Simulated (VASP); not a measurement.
# MnB (Pnma) in VASP: single point with r2SCAN

Aim: the single point of MnB with r2SCAN.

All numbers are computed with VASP 6.6.1; they aren't measurements. Logs are shortened: lines on timing, memory, paths and dates and some standing lists are left out, and cuts for length are marked.

## (1) The cell of the first run

It takes space group Pnma (No. 62, orthorhombic). Conventional cell: a = 5.563 Å, b = 2.977 Å, c = 4.147 Å, α = 90.00°, β = 90.00°, γ = 90.00°. Mn (site symmetry m) has 7 B at 2.19 to 2.25 Å and 10 Mn at 2.66 to 2.98 Å within 3.0 Å. B (site symmetry m) has 2 B at 1.80 Å and 7 Mn at 2.19 to 2.25 Å within 2.4 Å.

## (2) Single point, r2SCAN

Input file POSCAR:

```
MnB
1.0
    5.5631820000      0.0000000000      0.0000000000
    0.0000000000      2.9768500000      0.0000000000
    0.0000000000      0.0000000000      4.1472430000
Mn B
4 4
Direct
    0.1758800000      0.2500000000      0.1208300000
    0.3241200000      0.7500000000      0.6208300000
    0.6758800000      0.2500000000      0.3791700000
    0.8241200000      0.7500000000      0.8791700000
    0.0341000000      0.2500000000      0.6128000000
    0.4659000000      0.7500000000      0.1128000000
    0.5341000000      0.2500000000      0.8872000000
    0.9659000000      0.7500000000      0.3872000000
```

Input file INCAR.step1:

```
PREC = Accurate
ENCUT = 750
ISMEAR = -1
SIGMA = 0.05
LREAL = False
LASPH = True
NELM = 120
NBANDS = 46
GGA = PE
ALGO = Normal
EDIFF = 1E-5
LWAVE = True
LCHARG = False
GGA_COMPAT = False
```

Input file INCAR.step2:

```
PREC = Accurate
ENCUT = 750
EDIFF = 1E-6
ISMEAR = -1
SIGMA = 0.05
LREAL = False
LASPH = True
NELM = 120
ALGO = Normal
ISIF = 2
LWAVE = False
LCHARG = True
METAGGA = R2SCAN
LMIXTAU = True
LELF = True
LVHAR = True
NBANDS = 46
ISTART = 1
GGA_COMPAT = False
```

Input file KPOINTS:

```
regular mesh
0
Gamma
  4 7 5
```

Potentials or basis: VASP PAW PBE potentials, release 64 (Mn_sv, B).

On the command line:

```
$ cat potpaw_PBE.64/Mn_sv/POTCAR potpaw_PBE.64/B/POTCAR > POTCAR
$ cp INCAR.step1 INCAR
$ mpirun -np 1 vasp_std > vasp.out
$ cp INCAR.step2 INCAR
$ mpirun -np 1 vasp_std > vasp.out
```

OUTCAR:

```text
PREC = Accurate
   ENCUT = 750
   EDIFF = 1E-6
   ISMEAR = -1
   LREAL = False
   LASPH = True
   NELM = 120
   ISIF = 2
   METAGGA = R2SCAN
   ISTART = 1

 ion  position               nearest neighbor table
   1  0.176  0.250  0.121-   5 2.19   8 2.19   8 2.19   6 2.20   6 2.20   7 2.22   5 2.25   4 2.66
                             4 2.66   2 2.68   2 2.68   2 2.68   2 2.68
   2  0.324  0.750  0.621-   6 2.19   7 2.19   7 2.19   5 2.20   5 2.20   8 2.22   6 2.25   3 2.66
                             3 2.66   1 2.68   1 2.68   1 2.68   1 2.68
   3  0.676  0.250  0.379-   7 2.19   6 2.19   6 2.19   8 2.20   8 2.20   5 2.22   7 2.25   2 2.66
                             2 2.66   4 2.68   4 2.68   4 2.68   4 2.68
   4  0.824  0.750  0.879-   8 2.19   5 2.19   5 2.19   7 2.20   7 2.20   6 2.22   8 2.25   1 2.66
                             1 2.66   3 2.68   3 2.68   3 2.68   3 2.68
   5  0.034  0.250  0.613-   8 1.80   8 1.80   1 2.19   4 2.19   4 2.19   2 2.20   2 2.20   3 2.22
                             1 2.25
   6  0.466  0.750  0.113-   7 1.80   7 1.80   2 2.19   3 2.19   3 2.19   1 2.20   1 2.20   4 2.22
                             2 2.25
   7  0.534  0.250  0.887-   6 1.80   6 1.80   3 2.19   2 2.19   2 2.19   4 2.20   4 2.20   1 2.22
                             3 2.25
   8  0.966  0.750  0.387-   5 1.80   5 1.80   4 2.19   1 2.19   1 2.19   3 2.20   3 2.20   2 2.22
                             4 2.25

  LATTYP: Found a simple orthorhombic cell.
 ALAT       =     2.9768500000
 B/A-ratio  =     1.3931649227
 C/A-ratio  =     1.8688150226

  Lattice vectors:

 A1 = (   0.0000000000,   2.9768500000,   0.0000000000)
 A2 = (   0.0000000000,   0.0000000000,   4.1472430000)
 A3 = (   5.5631820000,   0.0000000000,   0.0000000000)

Analysis of symmetry for initial positions (statically):
=====================================================================
 Subroutine PRICEL returns:
 Original cell was already a primitive cell.

 Routine SETGRP: Setting up the symmetry group for a
 simple orthorhombic supercell.

 Subroutine GETGRP returns: Found  8 space group operations
 (whereof  2 operations were pure point group operations)
 out of a pool of  8 trial point group operations.

The static configuration has the point symmetry S_2 .
 The point group associated with its full space group is D_2h.

Analysis of symmetry for dynamics (positions and initial velocities):
=====================================================================
 Subroutine PRICEL returns:
 Original cell was already a primitive cell.

 Routine SETGRP: Setting up the symmetry group for a
 simple orthorhombic supercell.

 Subroutine GETGRP returns: Found  8 space group operations
 (whereof  2 operations were pure point group operations)
 out of a pool of  8 trial point group operations.

The dynamic configuration has the point symmetry S_2 .
 The point group associated with its full space group is D_2h.

 Subroutine INISYM returns: Found  8 space group operations
 (whereof  2 operations are pure point group operations),
 and found     1 'primitive' translations

----------------------------------------------------------------------------------------

                                     Primitive cell

  volume of cell :      68.6815

  direct lattice vectors                    reciprocal lattice vectors
     5.563182000  0.000000000  0.000000000     0.179753242  0.000000000  0.000000000
     0.000000000  2.976850000  0.000000000     0.000000000  0.335925559  0.000000000
     0.000000000  0.000000000  4.147243000     0.000000000  0.000000000  0.241124043

  length of vectors
     5.563182000  2.976850000  4.147243000     0.179753242  0.335925559  0.241124043

  position of ions in fractional coordinates (direct lattice)
     0.175880000  0.250000000  0.120830000
     0.324120000  0.750000000  0.620830000
     0.675880000  0.250000000  0.379170000
     0.824120000  0.750000000  0.879170000
     0.034100000  0.250000000  0.612800000
     0.465900000  0.750000000  0.112800000
     0.534100000  0.250000000  0.887200000
     0.965900000  0.750000000  0.387200000

  ion indices of the primitive-cell ions
   primitive index   ion index
                 1           1
                 2           2
                 3           3
                 4           4
                 5           5
                 6           6
                 7           7
                 8           8

----------------------------------------------------------------------------------------

 KPOINTS: regular mesh

Automatic generation of k-mesh.
 Grid dimensions read from file:
 generate k-points for:    4    7    5

 Generating k-lattice:

  Cartesian coordinates                     Fractional coordinates (reciprocal lattice)
     0.044938310  0.000000000  0.000000000     0.250000000  0.000000000  0.000000000
     0.000000000  0.047989366  0.000000000     0.000000000  0.142857143  0.000000000
     0.000000000  0.000000000  0.048224809     0.000000000  0.000000000  0.200000000

  Length of vectors
     0.044938310  0.047989366  0.048224809

  Shift w.r.t. Gamma in fractional coordinates (k-lattice)
     0.000000000  0.000000000  0.000000000

 Subroutine IBZKPT returns following result:
 ===========================================

 Found     36 irreducible k-points:

 Following reciprocal coordinates:
            Coordinates               Weight
  0.000000  0.000000  0.000000      1.000000
  0.250000  0.000000  0.000000      2.000000
  0.500000  0.000000  0.000000      1.000000
  0.000000  0.142857  0.000000      2.000000
  0.250000  0.142857  0.000000      4.000000
  0.500000  0.142857  0.000000      2.000000
[... 16 lines left out ...]
  0.250000  0.428571  0.200000      8.000000
  0.500000  0.428571  0.200000      4.000000
 [... further k-points ...]
   k-points           NKPTS =     36   k-points in BZ     NKDIM =     36   number of bands    NBANDS=     46
   number of dos      NEDOS =    301   number of ions     NIONS =      8
   total plane-waves  NPLWV =  56000
   dimension x,y,z NGX =    50 NGY =   28 NGZ =   40
   dimension x,y,z NGXF=   100 NGYF=   56 NGZF=   80
   ions per type =               4   4
   NGX,Y,Z   is equivalent  to a cutoff of  14.94, 15.64, 16.03 a.u.
   NGXF,Y,Z  is equivalent  to a cutoff of  29.88, 31.27, 32.07 a.u.
 SYSTEM =  unknown system
   PREC   = accura    normal or accurate (medium, high low for compatibility)
   ISTART =      1    job   : 0-new  1-cont  2-samecut
   ICHARG =      0    charge: 1-file 2-atom 10-const
   ISPIN  =      1    spin polarized calculation?
   LNONCOLLINEAR =      F non collinear calculations
   LSORBIT =      F    spin-orbit coupling
   LASPH  =      T    aspherical Exc in radial PAW
   ENCUT  =  750.0 eV  55.12 Ry    7.42 a.u.  12.42  6.65  9.26*2*pi/ulx,y,z
   NELM   =    120;   NELMIN=  2; NELMDL=  0     # of ELM steps
   EDIFF  = 0.1E-05   stopping-criterion for ELM
   LREAL  =      F    real-space projection
   EDIFFG = 0.1E-04   stopping-criterion for IOM
   NSW    =      0    number of steps for IOM
   IBRION =     -1    ionic relax: 0-MD 1-quasi-New 2-CG
   NFREE  =      0    steps in history (QN), initial steepest desc. (CG)
   ISIF   =      2    stress and relaxation
   ISYM   =      2    0-nonsym 1-usesym 2-fastsym
   POTIM  = 0.5000    time-step for ionic-motion
   TEBEG  =    0.0;   TEEND  =   0.0 temperature during run
   PSTRESS=    0.0 pullay stress
   NELECT =      72.0000    total number of electrons
   NUPDOWN=      -1.0000    fix difference up-down
   EMIN   =  10.00;   EMAX   =-10.00  energy-range for DOS
   EFERMI =   0.00;   METHOD = LEGACY
   ISMEAR =    -1;   SIGMA  =   0.05  broadening in eV -4-tet -1-fermi 0-gaus
   EFERMI_NEDOS =   21; number of points for ismear=-14 and -15
   IALGO  =     38    algorithm
   IMIX   =      4    mixing-type and parameters
     AMIX     =   0.40;   BMIX     =  1.00
     AMIX_MAG =   1.60;   BMIX_MAG =  1.00
  volume/ion in A,a.u.               =       8.59        57.94
  Fermi-wavevector in a.u.,A,eV,Ry     =   1.663052  3.142712 37.630192  2.765741
  Thomas-Fermi vector in A             =   2.749836
   LORBIT       =      0    0 simple, 1 ext, 2 COOP (PROOUT), +10 PAW based schemes
   METAGGA = R2SCAN    functional components
   LHFCALC =     F    Hartree Fock is set to
   AEXX    =    0.0000 exact exchange contribution
   IVDW    =     0    specifies the selected vdW correction
   LEPSILON=     F    determine dielectric tensor
   LRPA    =     F    only Hartree local field effects (RPA)
 non-spin polarized calculation
  energy-cutoff  :      750.00
  volume of cell :       68.68
 maximum number of plane-waves:      3223
 NGX is ok and might be reduce to    50
   NGX = 25   NGY = 13   NGZ = 19

 number of electron      71.9999974 magnetization

 Free energy of the ion-electron system (eV)
  ---------------------------------------------------
  ext. energy  EPLUGINS =         0.00000000
  ---------------------------------------------------
  free energy    TOTEN  =       -89.96697409 eV

  energy without entropy =      -89.86896617  energy(sigma->0) =      -89.91797013

 E-fermi :  11.8419     XC(G=0): -14.6636

 val. band max:       11.8396755498   @ k =   0.0000   0.1429   0.2000
 cond. band min:      11.8565649430   @ k =   0.2500   0.4286   0.2000
 fundamental gap:      0.0168893932
 Fermi energy:        11.8419101395

 k-point     1 :       0.0000    0.0000    0.0000
  band No.  band energies     occupation
      1     -70.7096      2.00000
      2     -70.6809      2.00000
      3     -70.6624      2.00000
      4     -70.6446      2.00000
      5     -38.3012      2.00000
      6     -38.2672      2.00000
[... 38 lines left out ...]
     45      15.5640      0.00000
     46      15.9641      0.00000

 k-point     2 :       0.2500    0.0000    0.0000
  band No.  band energies     occupation
      1     -70.7065      2.00000
      2     -70.6875      2.00000
      3     -70.6573      2.00000
      4     -70.6461      2.00000
      5     -38.2908      2.00000
      6     -38.2684      2.00000
[... 1070 lines left out ...]
 k-point    24 :       0.5000    0.4286    0.2000
  band No.  band energies     occupation
      1     -70.6738      2.00000
      2     -70.6738      2.00000
      3     -70.6647      2.00000
      4     -70.6647      2.00000
      5     -38.3063      2.00000
      6     -38.3063      2.00000
[... 38 lines left out ...]
     45      16.5280      0.00000
     46      16.5280      0.00000

 [... further k-points ...]

------------------------ aborting loop because EDIFF is reached ----------------------------------------

  FORCE on cell =-STRESS in cart. coord.  units (eV):
  Direction    XX          YY          ZZ          XY          YZ          ZX
  --------------------------------------------------------------------------------------
  -------------------------------------------------------------------------------------
  Total      -10.0080823    -12.3895272     -9.6143746      0.0000000     -0.0000000      0.0000000
  in kB     -233.4649818   -289.0184797   -224.2807074      0.0000000     -0.0000000      0.0000000
  external PRESSURE =    -248.9213897 kB  Pullay stress =       0.0000000 kB

 VOLUME and BASIS-vectors are now :
 -----------------------------------------------------------------------------
  energy-cutoff  :      750.00
  volume of cell :       68.68
      direct lattice vectors                 reciprocal lattice vectors
     5.563182000  0.000000000  0.000000000     0.179753242  0.000000000  0.000000000
     0.000000000  2.976850000  0.000000000     0.000000000  0.335925559  0.000000000
     0.000000000  0.000000000  4.147243000     0.000000000  0.000000000  0.241124043

 POSITION                                       TOTAL-FORCE (eV/Angst)
 -----------------------------------------------------------------------------------
      0.97845      0.74421      0.50111         0.383421     -0.000000      0.007055
      1.80314      2.23264      2.57473        -0.383421      0.000000      0.007055
      3.76004      0.74421      1.57251         0.383421     -0.000000     -0.007055
      4.58473      2.23264      3.64613        -0.383421     -0.000000     -0.007055
      0.18970      0.74421      2.54143         0.033805     -0.000000      0.022159
      2.59189      2.23264      0.46781        -0.033805     -0.000000      0.022159
      2.97130      0.74421      3.67943         0.033805     -0.000000     -0.022159
      5.37348      2.23264      1.60581        -0.033805     -0.000000     -0.022159
 -----------------------------------------------------------------------------------
    total drift:                                0.000000      0.000000     -0.000000

  FREE ENERGIE OF THE ION-ELECTRON SYSTEM (eV)
  ---------------------------------------------------
  free  energy   TOTEN  =       -89.9669740915 eV

  energy  without entropy=      -89.8689661719  energy(sigma->0) =      -89.91797013
```

It took 13 min on 1 thread of Intel Xeon Platinum 8375C at 2.90GHz (Ice Lake), shared host; peak memory 0.33 GiB.

Results:

```yaml
Free_energy: -89.9670 eV
Pressure: -24.9 GPa
Largest_force: 0.383 eV/Å
Band_gap_on_the_k_mesh: zero (bands 36 and 37 overlap by 0.86 eV)
```

Forces in eV/Å, atoms in the order of the input:
```
Mn   0.383  0.000  0.007
Mn  -0.383  0.000  0.007
Mn   0.383  0.000 -0.007
Mn  -0.383  0.000 -0.007
B    0.034  0.000  0.022
B   -0.034  0.000  0.022
B    0.034  0.000 -0.022
B   -0.034  0.000 -0.022
```

Stress tensor (GPa, compression positive):
```
-23.35   0.00   0.00
  0.00 -28.90   0.00
  0.00   0.00 -22.43
```

Levels at points of the mesh, in eV from the Fermi level:
```tsv
k point	band 34	band 35	band 36	band 37	band 38	band 39
(0.00, 0.00, 0.00)	-0.94	-0.85	-0.81	-0.31	-0.16	-0.03
(0.50, 0.00, 0.00)	-0.70	-0.67	-0.67	-0.11	-0.11	0.26
```

Caveat: the stress differs along the axes, from -29 to -22 GPa; the PAW data sets were made with another functional, which shifts forces and pressure a little; the run has no spin polarisation. Spin polarisation is off, so any magnetic state and its effect on volume and gap are missing.
